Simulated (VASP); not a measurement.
A run of VASP 6.6.1 is set up as follows.

File INCAR:

```
SYSTEM = DySb
PREC = Accurate
ENCUT = 520
EDIFF = 1E-7
ISMEAR = -1
SIGMA = 0.05
LREAL = .FALSE.
LASPH = .TRUE.
NELM = 150
ALGO = Normal
ISIF = 2
LWAVE = .FALSE.
LCHARG = .TRUE.
ISPIN = 2
MAGMOM = 5 0
LORBIT = 11
LMAXMIX = 6
GGA = PE
LELF = .TRUE.
LVHAR = .TRUE.
NBANDS = 24
```

KPOINTS

```
Automatic mesh
0
G
  8 8 8
  0 0 0
```

Contents of POSCAR:

```
DySb
1.0
    0.0000000000      3.0765000000      3.0765000000
    3.0765000000      0.0000000000      3.0765000000
    3.0765000000      3.0765000000      0.0000000000
Dy Sb
1 1
Direct
    0.0003660000      0.0003840000      0.0104290000
    0.5108730000      0.5053660000      0.4917980000
```

Potentials or basis: VASP PAW PBE potentials, release 64 (Dy, Sb).

Command:

```sh
$ cat potpaw_PBE.64/Dy/POTCAR potpaw_PBE.64/Sb/POTCAR > POTCAR
$ mpirun -np 1 vasp_std > vasp.out
```

(1) What does it give for the site moments?

(2) Estimate the largest force.

(3) Predict the net moment.

## Answers

(1) Dy +4.67; Sb -0.02 μB.

(2) 0.344 eV/Å.

(3) 4.78 μB per cell.

Caveat: the magnetic or orbital state may not be the lowest.

Timing: the PBE single point behind this (2 atoms in its input) took 19 min of wall time on one MPI rank of Intel Xeon Platinum 8488C (Sapphire Rapids). The host was shared with other jobs.
